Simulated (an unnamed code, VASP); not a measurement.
# Cross-check of CuAs2O4 (Trippkeite) between VASP and the unnamed code, part 2 of 2

Aim: how closely do two programs agree when they are given the same cell, functional and k mesh? The cell is taken from a series of runs on this material, whose earlier steps may have relaxed, scaled, displaced or heated it; both programs get it as it stands.

VASP 6.6.1 and the unnamed code.

So far: The structure; the unnamed code: single point, PBEsol, DFT+U.

### 3. VASP: single point, PBEsol, DFT+U

Level of this step: PBEsol, DFT+U (Cu d 6 eV), spin-polarised from an antiferromagnetic start; plane waves and PAW (Cu, As, O) (VASP).

The same cell, functional, mesh and smearing now go to VASP, with its own data sets.

Lines of VASP's logs that name or quote its potential files are left out.

INCAR

```
SYSTEM = CuAs2O4
PREC = Accurate
ENCUT = 520
EDIFF = 1E-06
NELM = 200
ISMEAR = -1
SIGMA = 0.02
LREAL = .FALSE.
ALGO = Normal
GGA = PS
NBANDS = 112
ISPIN = 2
MAGMOM = 0.67 -0.67 0.67 -0.67 -0 0 -0 0 0 -0 0 -0 0.01 -0.01 0.01 -0.01 0.01 -0.01 0.01 -0.01 0.13 -0.13 0.13 -0.13 -0.13 0.13 -0.13 0.13
LDAU = .TRUE.
LDAUTYPE = 2
LDAUL = 2 -1 -1
LDAUU = 6 0 0
LDAUJ = 0 0 0
LDAUPRINT = 1
LASPH = .TRUE.
LMAXMIX = 4
LORBIT = 11
LWAVE = .FALSE.
LCHARG = .FALSE.
ISIF = 2
GGA_COMPAT = .FALSE.
KPAR = 4
```

POSCAR

```
CuAs2O4
1.0
    8.5920000000      0.0000000000      0.0000000000
    0.0000000000      8.5920000000      0.0000000000
    0.0000000000      0.0000000000      5.5730000000
Cu As O
4 8 16
Direct
    0.0000000000      0.5000000000      0.2500000000
    0.5000000000      0.0000000000      0.7500000000
    0.0000000000      0.5000000000      0.7500000000
    0.5000000000      0.0000000000      0.2500000000
    0.2008000000      0.1613000000      0.0000000000
    0.8387000000      0.2008000000      0.5000000000
    0.7992000000      0.8387000000      0.0000000000
    0.1613000000      0.7992000000      0.5000000000
    0.7008000000      0.3387000000      0.0000000000
    0.3387000000      0.2992000000      0.5000000000
    0.2992000000      0.6613000000      0.0000000000
    0.6613000000      0.7008000000      0.5000000000
    0.7034000000      0.2034000000      0.2500000000
    0.7966000000      0.7034000000      0.7500000000
    0.2966000000      0.7966000000      0.2500000000
    0.2034000000      0.2966000000      0.7500000000
    0.2966000000      0.7966000000      0.7500000000
    0.2034000000      0.2966000000      0.2500000000
    0.7034000000      0.2034000000      0.7500000000
    0.7966000000      0.7034000000      0.2500000000
    0.0971000000      0.6246000000      0.0000000000
    0.3754000000      0.0971000000      0.5000000000
    0.9029000000      0.3754000000      0.0000000000
    0.6246000000      0.9029000000      0.5000000000
    0.5971000000      0.8754000000      0.0000000000
    0.8754000000      0.4029000000      0.5000000000
    0.4029000000      0.1246000000      0.0000000000
    0.1246000000      0.5971000000      0.5000000000
```

KPOINTS

```
Automatic mesh
0
Gamma
4 4 6
0 0 0
```

The projector-augmented-wave data sets are Cu, As and O (PBE family, release 64).

Started as:

```sh
$ mpirun -np 4 vasp_std
```

Numbers of over 12 decimals in the logs are rounded to 6 here.

The log of the run:

```text
[banner, memory and clock lines left out]
running    4 mpi-ranks, on    1 nodes
 distrk:  each k-point on    1 cores,    4 groups
 distr:  one band on    1 cores,    1 groups

 POSCAR found type information on POSCAR CuAsO
 POSCAR found :  3 types and      28 ions
|                                                                             |
|               ----> ADVICE to this user running VASP <----                  |
|                                                                             |
|     You have a (more or less) 'large supercell' and for larger cells it     |
|     might be more efficient to use real-space projection operators.         |
|     Therefore, try LREAL= Auto in the INCAR file.                           |
|     Mind: For very accurate calculation, you might also keep the            |
|     reciprocal projection scheme (i.e. LREAL=.FALSE.).                      |
|                                                                             |

|                                                                             |
|               ----> ADVICE to this user running VASP <----                  |
|                                                                             |
|     You enforced a specific xc type in the INCAR file but a different       |
|     [... a line on the potential file left out ...]
|     I HOPE YOU KNOW WHAT YOU ARE DOING!                                     |
|                                                                             |

 LDA part: xc-table for (Slater+PW92), standard interpolation
 POSCAR, INCAR and KPOINTS ok, starting setup
 FFT: planning ... GRIDC
 FFT: planning ... GRID_SOFT
 FFT: planning ... GRID
 WAVECAR not read
 entering main loop
       N       E                     dE             d eps       ncg     rms          rms(c)
DAV:   1     0.235648276477E+04    0.23565E+04   -0.77400E+04 10752   0.174E+03
DAV:   2     0.312955131464E+03   -0.20435E+04   -0.19140E+04 11912   0.475E+02
DAV:   3    -0.131311190963E+03   -0.44427E+03   -0.41918E+03 11904   0.232E+02
DAV:   4    -0.183896157921E+03   -0.52585E+02   -0.51812E+02 16552   0.833E+01
DAV:   5    -0.185376186885E+03   -0.14800E+01   -0.14714E+01 16952   0.171E+01    0.356E+01
DAV:   6    -0.161053683535E+03    0.24323E+02   -0.13882E+02 17960   0.121E+02    0.156E+01
DAV:   7    -0.164346352495E+03   -0.32927E+01   -0.25746E+01 16912   0.495E+01    0.926E+00
DAV:   8    -0.164468328835E+03   -0.12198E+00   -0.80994E+00 17576   0.435E+01    0.692E+00
DAV:   9    -0.164261381013E+03    0.20695E+00   -0.24608E+00 17136   0.270E+01    0.287E+00
DAV:  10    -0.164208704990E+03    0.52676E-01   -0.82690E-01 18616   0.937E+00    0.519E-01
DAV:  11    -0.164223934890E+03   -0.15230E-01   -0.14362E-01 15904   0.218E+00    0.431E-01
DAV:  12    -0.164226187907E+03   -0.22530E-02   -0.14163E-02 17264   0.130E+00    0.233E-01
DAV:  13    -0.164226522060E+03   -0.33415E-03   -0.32711E-03 16320   0.580E-01    0.125E-01
DAV:  14    -0.164226585893E+03   -0.63833E-04   -0.11107E-03 17272   0.220E-01    0.656E-02
DAV:  15    -0.164226709020E+03   -0.12313E-03   -0.28496E-04 15768   0.151E-01    0.291E-02
DAV:  16    -0.164226719092E+03   -0.10072E-04   -0.59042E-05 15560   0.412E-02    0.128E-02
DAV:  17    -0.164226721468E+03   -0.23760E-05   -0.19078E-05 17304   0.527E-02    0.608E-03
DAV:  18    -0.164226722274E+03   -0.80629E-06   -0.37998E-06 10768   0.105E-02
   1 F= -.16422672E+03 E0= -.16422672E+03  d E =-.956595E-11  mag=    -0.0000
```

Hardware: 4 MPI ranks of Intel Xeon Platinum 8259CL at 2.50GHz (Skylake/Cascade Lake), shared host.

OUTCAR, selected parts (step 3):

```text
ion  position               nearest neighbor table
   1  0.000  0.500  0.250-  21 1.95  23 1.95  26 1.95  28 1.95   3 2.79   3 2.79
   2  0.500  0.000  0.750-  22 1.95  24 1.95  25 1.95  27 1.95   4 2.79   4 2.79
   3  0.000  0.500  0.750-  21 1.95  23 1.95  26 1.95  28 1.95   1 2.79   1 2.79
   4  0.500  0.000  0.250-  22 1.95  24 1.95  25 1.95  27 1.95   2 2.79   2 2.79
   5  0.201  0.161  0.000-  27 1.76  18 1.81  16 1.81
   6  0.839  0.201  0.500-  26 1.76  19 1.81  13 1.81
   7  0.799  0.839  0.000-  25 1.76  20 1.81  14 1.81
   8  0.161  0.799  0.500-  28 1.76  17 1.81  15 1.81
   9  0.701  0.339  0.000-  23 1.76  19 1.81  13 1.81
  10  0.339  0.299  0.500-  22 1.76  18 1.81  16 1.81
  11  0.299  0.661  0.000-  21 1.76  17 1.81  15 1.81
  12  0.661  0.701  0.500-  24 1.76  20 1.81  14 1.81
  13  0.703  0.203  0.250-   6 1.81   9 1.81
  14  0.797  0.703  0.750-   7 1.81  12 1.81
  15  0.297  0.797  0.250-   8 1.81  11 1.81
  16  0.203  0.297  0.750-   5 1.81  10 1.81
  17  0.297  0.797  0.750-   8 1.81  11 1.81
  18  0.203  0.297  0.250-   5 1.81  10 1.81
  19  0.703  0.203  0.750-   6 1.81   9 1.81
  20  0.797  0.703  0.250-   7 1.81  12 1.81
  21  0.097  0.625  0.000-  11 1.76   3 1.95   1 1.95
  22  0.375  0.097  0.500-  10 1.76   4 1.95   2 1.95
  23  0.903  0.375  0.000-   9 1.76   3 1.95   1 1.95
  24  0.625  0.903  0.500-  12 1.76   4 1.95   2 1.95
  25  0.597  0.875  0.000-   7 1.76   4 1.95   2 1.95
  26  0.875  0.403  0.500-   6 1.76   3 1.95   1 1.95
  27  0.403  0.125  0.000-   5 1.76   4 1.95   2 1.95
  28  0.125  0.597  0.500-   8 1.76   3 1.95   1 1.95

  LATTYP: Found a simple tetragonal cell.
 ALAT       =     8.5920000000
 C/A-ratio  =     0.6486266294

 Subroutine GETGRP returns: Found 16 space group operations
 (whereof  4 operations were pure point group operations)

The static configuration has the point symmetry C_2h.
 The point group associated with its full space group is D_4h.

 Found     24 irreducible k-points:

   k-points           NKPTS =     24   k-points in BZ     NKDIM =     24   number of bands    NBANDS=    112

   dimension x,y,z NGX =    64 NGY =   64 NGZ =   42
   dimension x,y,z NGXF=   128 NGYF=  128 NGZF=   84

   ENCUT  =  520.0 eV  38.22 Ry    6.18 a.u.  15.98 15.98 10.36*2*pi/ulx,y,z

   NELECT =     180.0000    total number of electrons

 k-points in reciprocal lattice and weights: Automatic mesh
   0.00000000  0.00000000  0.00000000       0.010
   0.25000000  0.00000000  0.00000000       0.042
   0.50000000  0.00000000  0.00000000       0.021
   0.25000000  0.25000000  0.00000000       0.042
   0.50000000  0.25000000  0.00000000       0.042
   0.50000000  0.50000000  0.00000000       0.010
   0.00000000  0.00000000  0.16666667       0.021
   0.25000000  0.00000000  0.16666667       0.083
   0.50000000  0.00000000  0.16666667       0.042
[...]
0.50000000  0.25000000  0.50000000       0.042
   0.50000000  0.50000000  0.50000000       0.010

atom =   1  type =  1  l = 2

 onsite density matrix

spin component  1

  0.9834  0.0000  0.0017 -0.0000  0.0000
  0.0000  1.0045  0.0000  0.0299 -0.0000
  0.0017  0.0000  0.9823  0.0000  0.0000
 -0.0000  0.0299  0.0000  1.0045  0.0000
  0.0000 -0.0000  0.0000  0.0000  0.9763

spin component  2

  0.9816  0.0000  0.0011  0.0000  0.0000
  0.0000  0.6449 -0.0000 -0.3280  0.0000
  0.0011 -0.0000  0.9812 -0.0000  0.0000
  0.0000 -0.3280 -0.0000  0.6449 -0.0000
  0.0000  0.0000  0.0000 -0.0000  0.9748

 occupancies and eigenvectors

  o =  0.3170  v =  0.0000  0.0000  0.0000  0.0000  0.0000  0.0000 -0.7071  0.0000 -0.7071 -0.0000      0.0000  0.0000  0.0000  0.0000  0.0000  0.0000  0.0000  0.0000  0.0000  0.0000
  o =  0.9729  v =  0.0000  0.0000  0.0000  0.0000  0.0000  0.0000 -0.7071 -0.0000  0.7071 -0.0000      0.0000  0.0000  0.0000  0.0000  0.0000  0.0000  0.0000  0.0000  0.0000  0.0000
  o =  0.9747  v = -0.0000  0.7071  0.0000 -0.7071 -0.0000  0.0000  0.0000  0.0000  0.0000  0.0000      0.0000  0.0000  0.0000  0.0000  0.0000  0.0000  0.0000  0.0000  0.0000  0.0000
  o =  0.9748  v =  0.0000  0.0000  0.0000  0.0000  0.0000  0.0000 -0.0000 -0.0000 -0.0000  1.0000      0.0000  0.0000  0.0000  0.0000  0.0000  0.0000  0.0000  0.0000  0.0000  0.0000
[...]
band No.  band energies     occupation
    ...
     86       1.6680      1.00000
     87       1.6882      1.00000
     88       1.7430      1.00000
     89       2.0629      1.00000
     90       2.1212      1.00000
     91       4.2442      0.00000
     92       4.4298      0.00000
     93       5.4566      0.00000
     94       5.4612      0.00000
     95       5.6561      0.00000
    ...

 k-point     6 :       0.5000    0.5000    0.0000
  band No.  band energies     occupation
    ...
     86       1.5994      1.00000
     87       1.6139      1.00000
     88       1.7433      1.00000
     89       2.1242      1.00000
     90       2.1806      1.00000
     91       4.2492      0.00000
     92       4.4301      0.00000
     93       5.5795      0.00000
     94       5.5980      0.00000
     95       5.6097      0.00000
    ...

 spin component 2
 k-point     1 :       0.0000    0.0000    0.0000
  band No.  band energies     occupation
    ...
     86       1.7424      1.00000
     87       1.7699      1.00000
     88       1.8603      1.00000
     89       1.9575      1.00000
     90       1.9731      1.00000
     91       4.2552      0.00000
     92       4.4294      0.00000
     93       5.1765      0.00000
     94       5.5074      0.00000
     95       5.5227      0.00000
    ...

 k-point     2 :       0.2500    0.0000    0.0000
  band No.  band energies     occupation
    ...
     86       1.7425      1.00000
     87       1.7768      1.00000
     88       1.8212      1.00000
     89       1.9557      1.00000
     90       2.0100      1.00000
     91       4.2466      0.00000
     92       4.4294      0.00000
     93       5.2480      0.00000
     94       5.4560      0.00000
     95       5.5686      0.00000
    ...

 k-point     3 :       0.5000    0.0000    0.0000
  band No.  band energies     occupation
    ...
     86       1.7427      1.00000
     87       1.7762      1.00000
     88       1.7975      1.00000
     89       1.9646      1.00000
     90       2.0271      1.00000
     91       4.2386      0.00000
     92       4.4295      0.00000
     93       5.3767      0.00000
     94       5.3830      0.00000
     95       5.6517      0.00000
    ...

 k-point     4 :       0.2500    0.2500    0.0000
  band No.  band energies     occupation
    ...
     86       1.6973      1.00000
     87       1.7428      1.00000
     88       1.7797      1.00000
     89       1.9564      1.00000
     90       2.1151      1.00000
     91       4.2409      0.00000
     92       4.4297      0.00000
     93       5.3211      0.00000
     94       5.5166      0.00000
     95       5.5520      0.00000
    ...

 k-point     5 :       0.5000    0.2500    0.0000
  band No.  band energies     occupation
    ...
     86       1.6680      1.00000
     87       1.6882      1.00000
     88       1.7430      1.00000
     89       2.0629      1.00000
     90       2.1212      1.00000
     91       4.2442      0.00000
     92       4.4298      0.00000
     93       5.4566      0.00000
     94       5.4612      0.00000
     95       5.6561      0.00000
    ...

  Total        4.8695260      4.8695260      4.3121941      0.0000000      0.0000000      0.0000000
  in kB       18.9635523     18.9635523     16.7931168      0.0000000      0.0000000      0.0000000
  external PRESSURE =      18.2400738 kB  Pullay stress =       0.0000000 kB

  energy-cutoff  :      520.00
  volume of cell :      411.41
      direct lattice vectors                 reciprocal lattice vectors
     8.592000000  0.000000000  0.000000000     0.116387337  0.000000000  0.000000000
     0.000000000  8.592000000  0.000000000     0.000000000  0.116387337  0.000000000
     0.000000000  0.000000000  5.573000000     0.000000000  0.000000000  0.179436569

 POSITION                                       TOTAL-FORCE (eV/Angst)
 -----------------------------------------------------------------------------------
      0.00000      4.29600      1.39325        -0.000000      0.000000     -0.000000
      4.29600      0.00000      4.17975        -0.000000      0.000000     -0.000000
      0.00000      4.29600      4.17975        -0.000000      0.000000     -0.000000
      4.29600      0.00000      1.39325        -0.000000      0.000000     -0.000000
      1.72527      1.38589      0.00000        -0.546707     -0.732323     -0.000000
      7.20611      1.72527      2.78650         0.732323     -0.546707      0.000000
      6.86673      7.20611      0.00000         0.546707      0.732323      0.000000
      1.38589      6.86673      2.78650        -0.732323      0.546707     -0.000000
      6.02127      2.91011      0.00000        -0.546707      0.732323     -0.000000
      2.91011      2.57073      2.78650         0.732323      0.546707     -0.000000
      2.57073      5.68189      0.00000         0.546707     -0.732323      0.000000
      5.68189      6.02127      2.78650        -0.732323     -0.546707     -0.000000
      6.04361      1.74761      1.39325        -0.499364     -0.499364     -0.000000
      6.84439      6.04361      4.17975         0.499364     -0.499364      0.000000
      2.54839      6.84439      1.39325         0.499364      0.499364      0.000000
      1.74761      2.54839      4.17975        -0.499364      0.499364      0.000000
      2.54839      6.84439      4.17975         0.499364      0.499364     -0.000000
      1.74761      2.54839      1.39325        -0.499364      0.499364     -0.000000
      6.04361      1.74761      4.17975        -0.499364     -0.499364     -0.000000
      6.84439      6.04361      1.39325         0.499364     -0.499364     -0.000000
      0.83428      5.36656      0.00000        -0.824152     -0.428145     -0.000000
      3.22544      0.83428      2.78650         0.428145     -0.824152     -0.000000
      7.75772      3.22544      0.00000         0.824152      0.428145     -0.000000
      5.36656      7.75772      2.78650        -0.428145      0.824152      0.000000
      5.13028      7.52144      0.00000        -0.824152      0.428145      0.000000
      7.52144      3.46172      2.78650         0.428145      0.824152     -0.000000
      3.46172      1.07056      0.00000         0.824152     -0.428145      0.000000
      1.07056      5.13028      2.78650        -0.428145     -0.824152     -0.000000
 -----------------------------------------------------------------------------------
    total drift:                               -0.000000      0.000000     -0.000000

  FREE ENERGIE OF THE ION-ELECTRON SYSTEM (eV)
  ---------------------------------------------------
  free  energy   TOTEN  =      -164.2267222742 eV

  energy  without entropy=     -164.2267222741  energy(sigma->0) =     -164.22672227

 total charge
# of ion       s       p       d       tot
------------------------------------------
    1        0.354   0.404   9.156   9.915
    2        0.354   0.404   9.156   9.915
    3        0.354   0.404   9.156   9.915
    4        0.354   0.404   9.156   9.915
    5        1.296   1.230   0.197   2.723
    6        1.296   1.230   0.197   2.723
    7        1.296   1.230   0.197   2.723
    8        1.296   1.230   0.197   2.723
    9        1.296   1.230   0.197   2.723
   10        1.296   1.230   0.197   2.723
   11        1.296   1.230   0.197   2.723
   12        1.296   1.230   0.197   2.723
   13        1.572   3.474   0.000   5.046
   14        1.572   3.474   0.000   5.046
   15        1.572   3.474   0.000   5.046
   16        1.572   3.474   0.000   5.046
   17        1.572   3.474   0.000   5.046
   18        1.572   3.474   0.000   5.046
   19        1.572   3.474   0.000   5.046
   20        1.572   3.474   0.000   5.046
   21        1.561   3.479   0.000   5.040
   22        1.561   3.479   0.000   5.040
   23        1.561   3.479   0.000   5.040
   24        1.561   3.479   0.000   5.040
   25        1.561   3.479   0.000   5.040
   26        1.561   3.479   0.000   5.040
   27        1.561   3.479   0.000   5.040
   28        1.561   3.479   0.000   5.040
--------------------------------------------------
tot         36.846  67.078  38.203 142.127

 magnetization (x)
# of ion       s       p       d       tot
------------------------------------------
    1       -0.003  -0.002   0.723   0.719
    2        0.003   0.002  -0.723  -0.719
    3       -0.003  -0.002   0.723   0.719
    4        0.003   0.002  -0.723  -0.719
    5       -0.000  -0.001  -0.001  -0.003
    6        0.000   0.001   0.001   0.003
    7       -0.000  -0.001  -0.001  -0.003
    8        0.000   0.001   0.001   0.003
    9        0.000   0.001   0.001   0.003
   10       -0.000  -0.001  -0.001  -0.003
   11        0.000   0.001   0.001   0.003
   12       -0.000  -0.001  -0.001  -0.003
   13        0.000   0.011   0.000   0.012
   14       -0.000  -0.011   0.000  -0.012
   15        0.000   0.011   0.000   0.012
   16       -0.000  -0.011   0.000  -0.012
   17        0.000   0.011   0.000   0.012
   18       -0.000  -0.011   0.000  -0.012
   19        0.000   0.011   0.000   0.012
   20       -0.000  -0.011   0.000  -0.012
   21        0.008   0.103   0.000   0.111
   22       -0.008  -0.103   0.000  -0.111
   23        0.008   0.103   0.000   0.111
   24       -0.008  -0.103   0.000  -0.111
   25       -0.008  -0.103   0.000  -0.111
   26        0.008   0.103   0.000   0.111
   27       -0.008  -0.103   0.000  -0.111
   28        0.008   0.103   0.000   0.111
--------------------------------------------------
tot          0.000   0.000   0.000   0.000
```

The magnetic state follows from one typed start and may not be the lowest. The PAW data sets were made with PBE, which is usual practice but a small mismatch for other functionals.

### 4. Comparison

Known differences besides the potentials themselves: VASP starts from the moments at which the unnamed code ended; U acts on the PAW sphere in VASP and on atomic orbitals in the unnamed code, so only states and trends compare; the data sets hold 292 valence electrons in the unnamed code (on its default PAW (the set named soft_2) files) and 180 in VASP; the cutoff is 420 eV in the unnamed code and 520 eV in VASP; the unnamed code makes its cores anew for this functional, VASP keeps those of its PBE data sets; site moments are counted in spheres of each program's own size. Total energies have different zeros and are not compared.

The two programs side by side:

```tsv
quantity	unnamed code	VASP	difference
moment on Cu1 (μB)	0.67	0.72	-0.05
moment on Cu2 (μB)	-0.67	-0.72	+0.05
moment on Cu3 (μB)	0.67	0.72	-0.05
moment on Cu4 (μB)	-0.67	-0.72	+0.05
moment on O21 (μB)	0.13	0.11	+0.02
moment on O22 (μB)	-0.13	-0.11	-0.02
moment on O23 (μB)	0.13	0.11	+0.02
moment on O24 (μB)	-0.13	-0.11	-0.02
```

### 5. Summary of results

- difference in moment on Cu1 (single point, PBEsol, DFT+U): -0.050 μB

The difference in moment on Cu1 is -0.050 μB (single point, PBEsol, DFT+U). The data sets hold unlike numbers of valence electrons (292 in the unnamed code and 180 in VASP), so part of the differences may come from the potentials. How closely two codes agree says nothing of how well the functional describes the real material.

[Lines on the potential files, build, host, timing and source positions are cut from VASP's logs without a mark.]

[Logs are printed without paths, hosts, clocks, repeated set-up lines and the standing remarks that a program may print on its own settings, such as how far it seeks lower states.]

[Hosts, paths, dates, database ids (printed as entryN), source tags and the programs' standing remarks are cut or masked in the printed files.]

[VASP runs that did not converge can be left out without a line of their own.]
